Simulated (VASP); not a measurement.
```yaml
crystal:
  lattice:
    - [0.00000, 2.72925, 2.72925]
    - [2.72925, 0.00000, 2.72925]
    - [2.72925, 2.72925, 0.00000]
  atoms:
    - { symbol: Li, position: [0.00000, 0.00000, 0.00000] }
    - { symbol: Br, position: [0.50000, 0.50000, 0.50000] }
```

All values below come from r2SCAN meta-GGA with spin-orbit coupling, VASP's PBE PAW potentials (set 64) (plane waves; VASP). Settings: 520 eV cut-off, 8×8×8 Γ-centred mesh, Gaussian smearing of 0.050 eV, potentials Li_sv Br.

**Question.** Give the energies of bands 5 to 16 at the high-symmetry points, in eV from the valence-band maximum.

**Answer.** 
```json
[
 {"band": "5", "Γ": "-0.54", "X": "-3.21", "U": "-2.82", "L": "-3.19", "W": "-2.57"},
 {"band": "6", "Γ": "-0.54", "X": "-3.21", "U": "-2.82", "L": "-3.19", "W": "-2.57"},
 {"band": "7", "Γ": "0.00", "X": "-1.51", "U": "-2.09", "L": "-0.63", "W": "-2.30"},
 {"band": "8", "Γ": "0.00", "X": "-1.51", "U": "-2.09", "L": "-0.63", "W": "-2.30"},
 {"band": "9", "Γ": "0.00", "X": "-1.23", "U": "-1.06", "L": "-0.29", "W": "-1.33"},
 {"band": "10", "Γ": "0.00", "X": "-1.23", "U": "-1.06", "L": "-0.29", "W": "-1.33"},
 {"band": "11", "Γ": "5.81", "X": "6.95", "U": "7.28", "L": "6.23", "W": "8.79"},
 {"band": "12", "Γ": "5.81", "X": "6.95", "U": "7.28", "L": "6.23", "W": "8.79"},
 {"band": "13", "Γ": "11.05", "X": "7.53", "U": "9.38", "L": "8.71", "W": "9.34"},
 {"band": "14", "Γ": "11.05", "X": "7.53", "U": "9.38", "L": "8.71", "W": "9.34"},
 {"band": "15", "Γ": "11.05", "X": "12.72", "U": "11.11", "L": "8.72", "W": "10.06"},
 {"band": "16", "Γ": "11.05", "X": "12.72", "U": "11.11", "L": "8.72", "W": "10.06"}
]
```

The gap is direct, 5.81 eV, from the valence maximum at Γ to the conduction minimum at Γ.

Measured: gap 7.60 eV (computed value off by -1.79 eV), as given by Abedi et al., (2022), arXiv:2211.14644.

The compound is LiBr in the rock salt structure. It was relaxed first.
